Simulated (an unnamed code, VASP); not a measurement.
# SiNi in two plane-wave programs, part 2 of 3

One calculation is typed for both programs; each brings its own data sets. How far apart do they land? The cell is taken from a series of runs on this material, whose earlier steps may have relaxed, scaled, displaced or heated it; both programs get it as it stands.

VASP 6.6.1 and the unnamed code.

So far: The structure; the unnamed code: zone-centre phonons, PBEsol.

## (3) VASP: zone-centre phonons, PBEsol

Level of this step: PBEsol, no spin polarisation; plane waves and PAW (Si, Ni) (VASP).

The same cell, functional, mesh and smearing now go to VASP, with its own data sets.

Lines of VASP's logs that name or quote its potential files are left out.

Contents of INCAR:

```
SYSTEM = SiNi
PREC = Accurate
ENCUT = 600
EDIFF = 1E-08
NELM = 120
ISMEAR = 1
SIGMA = 0.2
LREAL = .FALSE.
ALGO = Normal
GGA = PS
NBANDS = 36
LASPH = .TRUE.
LORBIT = 11
LWAVE = .FALSE.
LCHARG = .FALSE.
ISIF = 2
IBRION = 8
GGA_COMPAT = .FALSE.
KPAR = 2
```

Contents of POSCAR:

```
SiNi
1.0
    5.1549886283      0.0000000000      0.0000000000
    0.0000000000      3.3909231347      0.0000000000
    0.0000000000      0.0000000000      5.6174672672
Si Ni
4 4
Direct
    0.3192416138      0.7500000000      0.0851464222
    0.1807583862      0.2500000000      0.5851464222
    0.8192416138      0.7500000000      0.4148535778
    0.6807583862      0.2500000000      0.9148535778
    0.0075981037      0.2500000000      0.1893355940
    0.4924018963      0.7500000000      0.6893355940
    0.5075981037      0.2500000000      0.3106644060
    0.9924018963      0.7500000000      0.8106644060
```

Contents of KPOINTS:

```
Automatic mesh
0
Gamma
8 12 6
0 0 0
```

PAW data sets: Si and Ni (PBE family, release 64).

Command:

```console
$ mpirun -np 2 vasp_std
```

The program printed:

```text
[banner, memory and clock lines left out]
running    2 mpi-ranks, on    1 nodes
 distrk:  each k-point on    1 cores,    2 groups
 distr:  one band on    1 cores,    1 groups

 POSCAR found type information on POSCAR SiNi
 POSCAR found :  2 types and       8 ions
|                                                                             |
|               ----> ADVICE to this user running VASP <----                  |
|                                                                             |
|     You enforced a specific xc type in the INCAR file but a different       |
|     [... a line on the potential file left out ...]
|     I HOPE YOU KNOW WHAT YOU ARE DOING!                                     |
|                                                                             |

 LDA part: xc-table for (Slater+PW92), standard interpolation
 POSCAR, INCAR and KPOINTS ok, starting setup
 FFT: planning ... GRIDC
 FFT: planning ... GRID_SOFT
 FFT: planning ... GRID
 WAVECAR not read
 entering main loop
       N       E                     dE             d eps       ncg     rms          rms(c)
DAV:   1     0.385262376928E+03    0.38526E+03   -0.26771E+04 10080   0.202E+03
DAV:   2    -0.258955151544E+02   -0.41116E+03   -0.39821E+03 10080   0.401E+02
DAV:   3    -0.586539172492E+02   -0.32758E+02   -0.31614E+02 10932   0.135E+02
DAV:   4    -0.599378609729E+02   -0.12839E+01   -0.12710E+01 12300   0.238E+01
DAV:   5    -0.599811360787E+02   -0.43275E-01   -0.43218E-01 12480   0.424E+00    0.292E+01
DAV:   6    -0.706979708012E+02   -0.10717E+02   -0.17752E+02 11784   0.190E+02    0.389E+01
DAV:   7    -0.521520970334E+02    0.18546E+02   -0.51886E+01 11804   0.116E+02    0.673E+00
DAV:   8    -0.523193737173E+02   -0.16728E+00   -0.84946E+00 14888   0.225E+01    0.392E+00
DAV:   9    -0.521960394259E+02    0.12333E+00   -0.71491E-01 12160   0.111E+01    0.863E-01
DAV:  10    -0.521929201944E+02    0.31192E-02   -0.30428E-02 12136   0.201E+00    0.508E-01
DAV:  11    -0.521911936919E+02    0.17265E-02   -0.57921E-03 14708   0.886E-01    0.141E-01
DAV:  12    -0.521911633858E+02    0.30306E-04   -0.30968E-04 11392   0.127E-01    0.710E-02
DAV:  13    -0.521911214370E+02    0.41949E-04   -0.78804E-05 15648   0.922E-02    0.251E-02
DAV:  14    -0.521911207332E+02    0.70376E-06   -0.17795E-05 12384   0.240E-02    0.551E-03
DAV:  15    -0.521911206350E+02    0.98209E-07   -0.94275E-07 11376   0.110E-02    0.302E-03
DAV:  16    -0.521911208191E+02   -0.18413E-06   -0.14245E-07 13756   0.221E-03    0.935E-04
DAV:  17    -0.521911208935E+02   -0.74338E-07   -0.19620E-08  6476   0.151E-03    0.496E-04
DAV:  18    -0.521911208907E+02    0.27048E-08   -0.58147E-09  5680   0.877E-04
   1 F= -.52191121E+02 E0= -.52193388E+02  d E =0.680209E-02
 Linear response reoptimize wavefunctions to high precision
DAV:   1    -0.521911208883E+02    0.24020E-08   -0.16593E-09  5748   0.354E-04
DAV:   2    -0.521911208884E+02   -0.46384E-10   -0.40940E-10  5500   0.165E-04
 Linear response DOF=           6
 Linear response progress:
  Degree of freedom:   1/  6
       N       E                     dE             d eps       ncg     rms          rms(c)
RMM:   1    -0.283915781654E-01   -0.28392E-01    0.48262E-02 36471   0.109E+00
RMM:   2    -0.223614613418E-01    0.60301E-02   -0.24485E-03 16203   0.710E-01    0.106E-01
RMM:   3    -0.227184532057E-01   -0.35699E-03   -0.14157E-03 20498   0.233E-01    0.681E-02
RMM:   4    -0.227965685989E-01   -0.78115E-04   -0.28847E-04 15443   0.146E-01    0.760E-02
RMM:   5    -0.228184982703E-01   -0.21930E-04   -0.21814E-04 15434   0.101E-01    0.362E-02
RMM:   6    -0.228116625866E-01    0.68357E-05   -0.36717E-05 15957   0.611E-02    0.955E-03
RMM:   7    -0.228100721882E-01    0.15904E-05   -0.11877E-05 20934   0.187E-02    0.987E-03
RMM:   8    -0.228046528019E-01    0.54194E-05   -0.16337E-06 16096   0.141E-02    0.449E-03
RMM:   9    -0.227969803958E-01    0.76724E-05   -0.14432E-06 20824   0.573E-03    0.137E-03
RMM:  10    -0.228003203297E-01   -0.33399E-05   -0.11798E-07 18055   0.285E-03    0.800E-04
RMM:  11    -0.228004971795E-01   -0.17685E-06   -0.29481E-07 19069   0.153E-03    0.596E-04
RMM:  12    -0.228000977085E-01    0.39947E-06    0.15814E-07 19408   0.773E-04    0.114E-04
RMM:  13    -0.228000698659E-01    0.27843E-07    0.98301E-11 22299   0.269E-04    0.547E-05
RMM:  14    -0.228002077922E-01   -0.13793E-06   -0.97724E-09 21380   0.113E-04    0.181E-05
RMM:  15    -0.228001823317E-01    0.25460E-07   -0.74237E-09 22275   0.557E-05    0.896E-06
RMM:  16    -0.228001773399E-01    0.49918E-08   -0.97926E-09 22717   0.380E-05    0.343E-06
 first order change of Fermi-energy  -0.73156E-01
 force on displaced ion       1 direction 1 : -10.197   0.000  -2.242
 Linear response progress:
  Degree of freedom:   2/  6
       N       E                     dE             d eps       ncg     rms          rms(c)
RMM:   1    -0.196093437113E-01   -0.19609E-01    0.20502E-02 54615   0.882E-01
RMM:   2    -0.166223117941E-01    0.29870E-02   -0.78840E-04 25740   0.498E-01    0.850E-02
RMM:   3    -0.168917091390E-01   -0.26940E-03   -0.66341E-04 33459   0.139E-01    0.469E-02
RMM:   4    -0.170612396957E-01   -0.16953E-03   -0.10593E-04 30679   0.527E-02    0.788E-03
RMM:   5    -0.170611981918E-01    0.41504E-07   -0.12729E-05 34511   0.160E-02    0.536E-03
[...]
RMM:   8    -0.232501277956E-01    0.35474E-06   -0.61381E-06 16589   0.161E-02    0.407E-03
RMM:   9    -0.232473763889E-01    0.27514E-05   -0.55412E-07 21076   0.616E-03    0.143E-03
RMM:  10    -0.232474385547E-01   -0.62166E-07    0.76414E-07 17994   0.270E-03    0.119E-03
RMM:  11    -0.232474656947E-01   -0.27140E-07    0.17321E-07 17292   0.173E-03    0.375E-04
RMM:  12    -0.232468756447E-01    0.59005E-06   -0.13781E-07 20381   0.863E-04    0.128E-04
RMM:  13    -0.232469679015E-01   -0.92257E-07    0.25045E-08 21875   0.308E-04    0.668E-05
RMM:  14    -0.232470447296E-01   -0.76828E-07   -0.73631E-08 21684   0.136E-04    0.245E-05
RMM:  15    -0.232470255160E-01    0.19214E-07    0.34977E-08 22244   0.716E-05    0.741E-06
RMM:  16    -0.232470273272E-01   -0.18112E-08   -0.13744E-08 23615   0.414E-05    0.296E-06
 first order change of Fermi-energy   0.53253E-01
 force on displaced ion       1 direction 3 :  -2.245   0.000  -9.581
 Linear response progress:
  Degree of freedom:   4/  6
       N       E                     dE             d eps       ncg     rms          rms(c)
RMM:   1    -0.199796282877E+00   -0.19980E+00   -0.14356E-01 22688   0.197E+00
RMM:   2    -0.190580391308E+00    0.92159E-02   -0.39156E-03 16595   0.689E-01    0.173E-01
RMM:   3    -0.190596349963E+00   -0.15959E-04   -0.97118E-04 19397   0.199E-01    0.113E-01
RMM:   4    -0.190998753049E+00   -0.40240E-03   -0.10036E-03 17888   0.259E-01    0.179E-01
RMM:   5    -0.190899834429E+00    0.98919E-04   -0.49627E-04 16301   0.203E-01    0.370E-02
RMM:   6    -0.191030561863E+00   -0.13073E-03   -0.10955E-04 16499   0.965E-02    0.283E-02
RMM:   7    -0.191092820580E+00   -0.62259E-04   -0.40834E-05 17650   0.559E-02    0.126E-02
RMM:   8    -0.191092832469E+00   -0.11889E-07   -0.90416E-06 19544   0.214E-02    0.598E-03
RMM:   9    -0.191072240292E+00    0.20592E-04   -0.30796E-06 17341   0.107E-02    0.390E-03
RMM:  10    -0.191079493660E+00   -0.72534E-05   -0.32209E-07 17067   0.655E-03    0.334E-03
RMM:  11    -0.191082997620E+00   -0.35040E-05    0.89529E-08 16128   0.435E-03    0.653E-04
RMM:  12    -0.191081898147E+00    0.10995E-05    0.44036E-08 21356   0.134E-03    0.627E-04
RMM:  13    -0.191078876130E+00    0.30220E-05   -0.54829E-08 18401   0.877E-04    0.129E-04
RMM:  14    -0.191078339947E+00    0.53618E-06   -0.10203E-08 21999   0.280E-04    0.503E-05
RMM:  15    -0.191078168751E+00    0.17120E-06   -0.31810E-09 22847   0.120E-04    0.111E-05
RMM:  16    -0.191078200230E+00   -0.31479E-07   -0.93871E-10 22616   0.601E-05    0.105E-05
RMM:  17    -0.191078198667E+00    0.15635E-08    0.11178E-10 22161   0.493E-05    0.272E-06
 first order change of Fermi-energy   0.21346E-01
 force on displaced ion       5 direction 1 : -11.149   0.000  -0.752
 Linear response progress:
  Degree of freedom:   5/  6
       N       E                     dE             d eps       ncg     rms          rms(c)
RMM:   1    -0.192263195626E+00   -0.19226E+00   -0.12769E-01 34603   0.191E+00
RMM:   2    -0.186445560643E+00    0.58176E-02   -0.31771E-03 27935   0.590E-01    0.179E-01
RMM:   3    -0.186547984383E+00   -0.10242E-03   -0.43595E-04 32244   0.126E-01    0.107E-01
RMM:   4    -0.187206649838E+00   -0.65867E-03   -0.26543E-04 33995   0.863E-02    0.102E-02
RMM:   5    -0.187188188543E+00    0.18461E-04   -0.13625E-05 29072   0.319E-02    0.185E-02
RMM:   6    -0.187180421814E+00    0.77667E-05   -0.59090E-06 25698   0.241E-02    0.417E-03
RMM:   7    -0.187184615516E+00   -0.41937E-05   -0.16933E-06 34170   0.832E-03    0.302E-03
RMM:   8    -0.187183376960E+00    0.12386E-05   -0.19970E-07 27507   0.418E-03    0.137E-03
RMM:   9    -0.187180878992E+00    0.24980E-05   -0.49794E-08 29404   0.201E-03    0.863E-04
RMM:  10    -0.187176459419E+00    0.44196E-05   -0.44715E-08 28944   0.124E-03    0.407E-04
RMM:  11    -0.187173649792E+00    0.28096E-05   -0.18452E-08 31397   0.666E-04    0.296E-04
RMM:  12    -0.187173229306E+00    0.42049E-06   -0.16197E-08 27612   0.399E-04    0.840E-05
RMM:  13    -0.187172679253E+00    0.55005E-06   -0.58230E-09 34023   0.208E-04    0.439E-05
RMM:  14    -0.187172460952E+00    0.21830E-06   -0.91511E-09 33730   0.119E-04    0.100E-05
RMM:  15    -0.187172444319E+00    0.16632E-07   -0.75842E-09 38707   0.630E-05    0.486E-06
RMM:  16    -0.187172455656E+00   -0.11337E-07   -0.80782E-09 35444   0.452E-05    0.137E-06
RMM:  17    -0.187172456563E+00   -0.90697E-09   -0.96076E-09 37185   0.398E-05    0.479E-07
 first order change of Fermi-energy   0.20370E-03
 force on displaced ion       5 direction 2 :  -0.001  -7.703   0.001
 Linear response progress:
  Degree of freedom:   6/  6
       N       E                     dE             d eps       ncg     rms          rms(c)
RMM:   1    -0.199925408380E+00   -0.19993E+00   -0.14333E-01 22708   0.196E+00
RMM:   2    -0.190784319925E+00    0.91411E-02   -0.36587E-03 16417   0.694E-01    0.182E-01
RMM:   3    -0.190871267423E+00   -0.86947E-04   -0.12648E-03 18290   0.252E-01    0.157E-01
RMM:   4    -0.191020218927E+00   -0.14895E-03   -0.12810E-03 16890   0.312E-01    0.168E-01
RMM:   5    -0.191047636529E+00   -0.27418E-04   -0.40453E-04 15504   0.193E-01    0.571E-02
RMM:   6    -0.191153019154E+00   -0.10538E-03   -0.15672E-04 15997   0.124E-01    0.247E-02
RMM:   7    -0.191265416054E+00   -0.11240E-03   -0.62873E-05 20635   0.531E-02    0.122E-02
RMM:   8    -0.191262029538E+00    0.33865E-05   -0.40009E-06 18194   0.170E-02    0.635E-03
RMM:   9    -0.191239735373E+00    0.22294E-04   -0.19197E-06 17502   0.109E-02    0.379E-03
RMM:  10    -0.191250902635E+00   -0.11167E-04   -0.33395E-07 17244   0.618E-03    0.119E-03
RMM:  11    -0.191250972567E+00   -0.69932E-07   -0.83293E-08 21131   0.234E-03    0.931E-04
RMM:  12    -0.191250152179E+00    0.82039E-06    0.20682E-08 18096   0.107E-03    0.543E-04
RMM:  13    -0.191246281991E+00    0.38702E-05    0.10326E-08 20648   0.588E-04    0.101E-04
RMM:  14    -0.191246262731E+00    0.19260E-07   -0.11211E-08 22065   0.213E-04    0.554E-05
RMM:  15    -0.191246127343E+00    0.13539E-06   -0.56554E-10 22187   0.112E-04    0.133E-05
RMM:  16    -0.191246107115E+00    0.20228E-07   -0.22732E-09 22647   0.677E-05    0.525E-06
RMM:  17    -0.191246117778E+00   -0.10663E-07    0.16781E-10 23428   0.499E-05    0.295E-06
RMM:  18    -0.191246116950E+00    0.82802E-09    0.14448E-10 23090   0.435E-05    0.991E-07
 first order change of Fermi-energy  -0.80158E-02
 force on displaced ion       5 direction 3 :  -0.751   0.000 -10.221
 Linear response finished
```

(Continued in part 3 of 3.)

[Lines on the potential files, build, host, timing and source positions are cut from VASP's logs without a mark.]

[Logs are printed without paths, hosts, clocks, repeated set-up lines and the standing remarks that a program may print on its own settings, such as how far it seeks lower states.]

[Hosts, paths, dates, database ids (printed as entryN), source tags and the programs' standing remarks are cut or masked in the printed files.]

[VASP runs that did not converge can be left out without a line of their own.]
